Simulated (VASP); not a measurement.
# K2LiAsF6 (Fm-3m) in VASP: single point with PBEsol

Aim: the single point of K2LiAsF6 with PBEsol.

All numbers are computed with VASP 6.6.1; they aren't measurements. Logs are shortened: lines on timing, memory, paths and dates and some standing lists are left out, and cuts for length are marked.

## Step 1: The cell of the first run

It takes space group Fm-3m (No. 225, cubic). Conventional cell: a = 8.345 Å, b = 8.345 Å, c = 8.345 Å, α = 90.00°, β = 90.00°, γ = 90.00°. K (site symmetry -43m) has 12 F at 2.95 Å and 4 Li at 3.61 Å and 4 As at 3.61 Å within 3.9 Å. Li (site symmetry m-3m) has 6 F at 2.10 Å within 2.8 Å. Within 2.7 Å of As (site symmetry m-3m) lie 6 F at 2.07 Å. Within 2.7 Å of F (site symmetry 4mm) lie 1 As at 2.07 Å and 1 Li at 2.10 Å.

## Step 2: Single point, PBEsol

INCAR

```
PREC = Accurate
ENCUT = 520
EDIFF = 1E-6
ISMEAR = 0
SIGMA = 0.02
LREAL = F
LASPH = T
NELM = 60
ALGO = Normal
ISIF = 2
LWAVE = F
LCHARG = T
GGA = PS
LELF = T
LVHAR = T
NBANDS = 45
```

KPOINTS

```
Automatic mesh
0
Gamma
  4 4 4
```

POSCAR

```
K2LiAsF6
1.0
    0.0000000000      4.1724010000      4.1724010000
    4.1724010000      0.0000000000      4.1724010000
    4.1724010000      4.1724010000      0.0000000000
K Li As F
2 1 1 6
Direct
    0.7500000000      0.7500000000      0.7500000000
    0.2500000000      0.2500000000      0.2500000000
    0.5000000000      0.5000000000      0.5000000000
    0.0000000000      0.0000000000      0.0000000000
    0.7516600000      0.2483400000      0.2483400000
    0.2483400000      0.2483400000      0.7516600000
    0.2483400000      0.7516600000      0.7516600000
    0.2483400000      0.7516600000      0.2483400000
    0.7516600000      0.2483400000      0.7516600000
    0.7516600000      0.7516600000      0.2483400000
```

Potentials or basis: VASP PAW PBE potentials, release 64 (K_sv, Li_sv, As, F).

Started as:

```console
> cat potpaw_PBE.64/K_sv/POTCAR potpaw_PBE.64/Li_sv/POTCAR potpaw_PBE.64/As/POTCAR potpaw_PBE.64/F/POTCAR > POTCAR
> mpirun -np 1 vasp_std > vasp.out
```

OUTCAR:

```text
PREC = Accurate
   ENCUT = 520
   EDIFF = 1E-6
   ISMEAR = 0
   LREAL = F
   LASPH = T
   NELM = 60
   ISIF = 2
   GGA = PS

 ion  position               nearest neighbor table
   1  0.750  0.750  0.750-
   2  0.250  0.250  0.250-
   3  0.500  0.500  0.500-   5 2.10   6 2.10   7 2.10   8 2.10   9 2.10  10 2.10
   4  0.000  0.000  0.000-   5 2.07   6 2.07   7 2.07   8 2.07   9 2.07  10 2.07
   5  0.752  0.248  0.248-   4 2.07   3 2.10
   6  0.248  0.248  0.752-   4 2.07   3 2.10
   7  0.248  0.752  0.752-   4 2.07   3 2.10
   8  0.248  0.752  0.248-   4 2.07   3 2.10
   9  0.752  0.248  0.752-   4 2.07   3 2.10
  10  0.752  0.752  0.248-   4 2.07   3 2.10

  LATTYP: Found a face centered cubic cell.
 ALAT       =     8.3448020000

  Lattice vectors:

 A1 = (   0.0000000000,   4.1724010000,   4.1724010000)
 A2 = (   4.1724010000,   0.0000000000,   4.1724010000)
 A3 = (   4.1724010000,   4.1724010000,   0.0000000000)

Analysis of symmetry for initial positions (statically):
=====================================================================
 Subroutine PRICEL returns:
 Original cell was already a primitive cell.

 Routine SETGRP: Setting up the symmetry group for a
 face centered cubic supercell.

 Subroutine GETGRP returns: Found 48 space group operations
 (whereof 48 operations were pure point group operations)
 out of a pool of 48 trial point group operations.

The static configuration has the point symmetry O_h .

Analysis of symmetry for dynamics (positions and initial velocities):
=====================================================================
 Subroutine PRICEL returns:
 Original cell was already a primitive cell.

 Routine SETGRP: Setting up the symmetry group for a
 face centered cubic supercell.

 Subroutine GETGRP returns: Found 48 space group operations
 (whereof 48 operations were pure point group operations)
 out of a pool of 48 trial point group operations.

The dynamic configuration has the point symmetry O_h .

 Subroutine INISYM returns: Found 48 space group operations
 (whereof 48 operations are pure point group operations),
 and found     1 'primitive' translations

----------------------------------------------------------------------------------------
[... 97 lines left out ...]
   NFREE  =      0    steps in history (QN), initial steepest desc. (CG)
   ISIF   =      2    stress and relaxation
   ISYM   =      2    0-nonsym 1-usesym 2-fastsym
   POTIM  = 0.5000    time-step for ionic-motion
   TEBEG  =    0.0;   TEEND  =   0.0 temperature during run
   PSTRESS=    0.0 pullay stress
   NELECT =      68.0000    total number of electrons
   NUPDOWN=      -1.0000    fix difference up-down
   EMIN   =  10.00;   EMAX   =-10.00  energy-range for DOS
   EFERMI =   0.00;   METHOD = LEGACY
   ISMEAR =     0;   SIGMA  =   0.02  broadening in eV -4-tet -1-fermi 0-gaus
   EFERMI_NEDOS =   21; number of points for ismear=-14 and -15
   IALGO  =     38    algorithm
   IMIX   =      4    mixing-type and parameters
     AMIX     =   0.40;   BMIX     =  1.00
     AMIX_MAG =   1.60;   BMIX_MAG =  1.00
  volume/ion in A,a.u.               =      14.53        98.04
  Fermi-wavevector in a.u.,A,eV,Ry     =   1.271106  2.402042 21.983075  1.615710
  Thomas-Fermi vector in A             =   2.404057
   LORBIT       =      0    0 simple, 1 ext, 2 COOP (PROOUT), +10 PAW based schemes
   GGA     = PS    functional components
   LHFCALC =     F    Hartree Fock is set to
   AEXX    =    0.0000 exact exchange contribution
   IVDW    =     0    specifies the selected vdW correction
   LEPSILON=     F    determine dielectric tensor
   LRPA    =     F    only Hartree local field effects (RPA)
 non-spin polarized calculation
 Gauss-broadening in eV      SIGMA  =   0.02
  energy-cutoff  :      520.00
  volume of cell :      145.27
 maximum number of plane-waves:      3928
 NGX is ok and might be reduce to    48
   NGX = 21   NGY = 21   NGZ = 21

 number of electron      68.0000030 magnetization

 Free energy of the ion-electron system (eV)
  ---------------------------------------------------
  ext. energy  EPLUGINS =         0.00000000
  ---------------------------------------------------
  free energy    TOTEN  =       -46.73147848 eV

  energy without entropy =      -46.73147848  energy(sigma->0) =      -46.73147848

 E-fermi :   0.0027     XC(G=0):  -9.2798

 val. band max:       -0.1445652954   @ k =   0.5000   0.5000   0.0000
 cond. band min:       4.3416125675   @ k =   0.5000   0.0000   0.0000
 fundamental gap:      4.4861778630
 Fermi energy:         0.0027386096

 k-point     1 :       0.0000    0.0000    0.0000
  band No.  band energies     occupation
      1     -42.7742      2.00000
      2     -27.8987      2.00000
      3     -27.8670      2.00000
      4     -22.2209      2.00000
      5     -21.7125      2.00000
      6     -21.7125      2.00000
[... 373 lines left out ...]
     44       9.7712      0.00000
     45      10.0219      0.00000

------------------------ aborting loop because EDIFF is reached ----------------------------------------

  FORCE on cell =-STRESS in cart. coord.  units (eV):
  Direction    XX          YY          ZZ          XY          YZ          ZX
  --------------------------------------------------------------------------------------
  -------------------------------------------------------------------------------------
  Total       -2.5479634     -2.5479634     -2.5479634     -0.0000000     -0.0000000      0.0000000
  in kB      -28.1006042    -28.1006042    -28.1006042     -0.0000000     -0.0000000      0.0000000
  external PRESSURE =     -28.1006042 kB  Pullay stress =       0.0000000 kB

 VOLUME and BASIS-vectors are now :
 -----------------------------------------------------------------------------
  energy-cutoff  :      520.00
  volume of cell :      145.27
      direct lattice vectors                 reciprocal lattice vectors
     0.000000000  4.172401000  4.172401000    -0.119835078  0.119835078  0.119835078
     4.172401000  0.000000000  4.172401000     0.119835078 -0.119835078  0.119835078
     4.172401000  4.172401000  0.000000000     0.119835078  0.119835078 -0.119835078

 POSITION                                       TOTAL-FORCE (eV/Angst)
 -----------------------------------------------------------------------------------
      6.25860      6.25860      6.25860        -0.000000      0.000000     -0.000000
      2.08620      2.08620      2.08620        -0.000000     -0.000000     -0.000000
      4.17240      4.17240      4.17240        -0.000000      0.000000      0.000000
      0.00000      0.00000      0.00000        -0.000000      0.000000      0.000000
      2.07235      4.17240      4.17240        -0.143892      0.000000      0.000000
      4.17240      4.17240      2.07235        -0.000000      0.000000     -0.143892
      6.27245      4.17240      4.17240         0.143892      0.000000      0.000000
      4.17240      2.07235      4.17240        -0.000000     -0.143892      0.000000
      4.17240      6.27245      4.17240        -0.000000      0.143892      0.000000
      4.17240      4.17240      6.27245        -0.000000      0.000000      0.143892
 -----------------------------------------------------------------------------------
    total drift:                               -0.000000     -0.000000      0.000000

  FREE ENERGIE OF THE ION-ELECTRON SYSTEM (eV)
  ---------------------------------------------------
  free  energy   TOTEN  =       -46.7314784763 eV

  energy  without entropy=      -46.7314784763  energy(sigma->0) =      -46.73147848
```

OSZICAR:

```text
N       E                     dE             d eps       ncg     rms          rms(c)
DAV:   1     0.568715103551E+03    0.56872E+03   -0.36240E+04   720   0.149E+03
DAV:   2    -0.101036178971E+02   -0.57882E+03   -0.56420E+03   875   0.401E+02
DAV:   3    -0.494288089453E+02   -0.39325E+02   -0.39139E+02  1000   0.981E+01
DAV:   4    -0.513328018709E+02   -0.19040E+01   -0.18989E+01  1232   0.160E+01
DAV:   5    -0.514090358587E+02   -0.76234E-01   -0.76225E-01   984   0.227E+00    0.125E+01
DAV:   6    -0.468628756330E+02    0.45462E+01   -0.14743E+01   844   0.200E+01    0.605E+00
DAV:   7    -0.467752202399E+02    0.87655E-01   -0.97943E-01   872   0.452E+00    0.419E+00
DAV:   8    -0.467349242477E+02    0.40296E-01   -0.29722E-01   854   0.316E+00    0.646E-01
DAV:   9    -0.467310589452E+02    0.38653E-02   -0.50314E-02   984   0.107E+00    0.326E-01
DAV:  10    -0.467312679463E+02   -0.20900E-03   -0.42054E-03   974   0.329E-01    0.112E-01
DAV:  11    -0.467314455690E+02   -0.17762E-03   -0.86563E-04   872   0.148E-01    0.590E-02
DAV:  12    -0.467314790066E+02   -0.33438E-04   -0.71219E-05  1104   0.413E-02    0.159E-02
DAV:  13    -0.467314784763E+02    0.53028E-06   -0.65426E-06   896   0.123E-02
   1 F= -.46731478E+02 E0= -.46731478E+02  d E =-.146088E-26
```

Run time: 70 s. Hardware: 1 thread of Intel Xeon Platinum 8259CL at 2.50GHz (Skylake/Cascade Lake), shared host; peak memory 0.34 GiB.

What came out:

- Free energy: -46.7315 eV
- Largest force: 0.144 eV/Å
- Band gap on the k mesh: 4.49 eV (least direct gap 4.77 eV)

Forces in eV/Å, atoms in the order of the input:
```
K    0.000  0.000  0.000
K    0.000  0.000  0.000
Li   0.000  0.000  0.000
As   0.000  0.000  0.000
F   -0.144  0.000  0.000
F    0.000  0.000 -0.144
F    0.144  0.000  0.000
F    0.000 -0.144  0.000
F    0.000  0.144  0.000
F    0.000  0.000  0.144
```

Caveat: the cutoff is under 1.25 times the usual one of these potentials, so pressure, stress and relaxed cells hold a basis-set (Pulay) error; the PAW data sets were made with another functional, which shifts forces and pressure a little. A k mesh can miss the band edges.
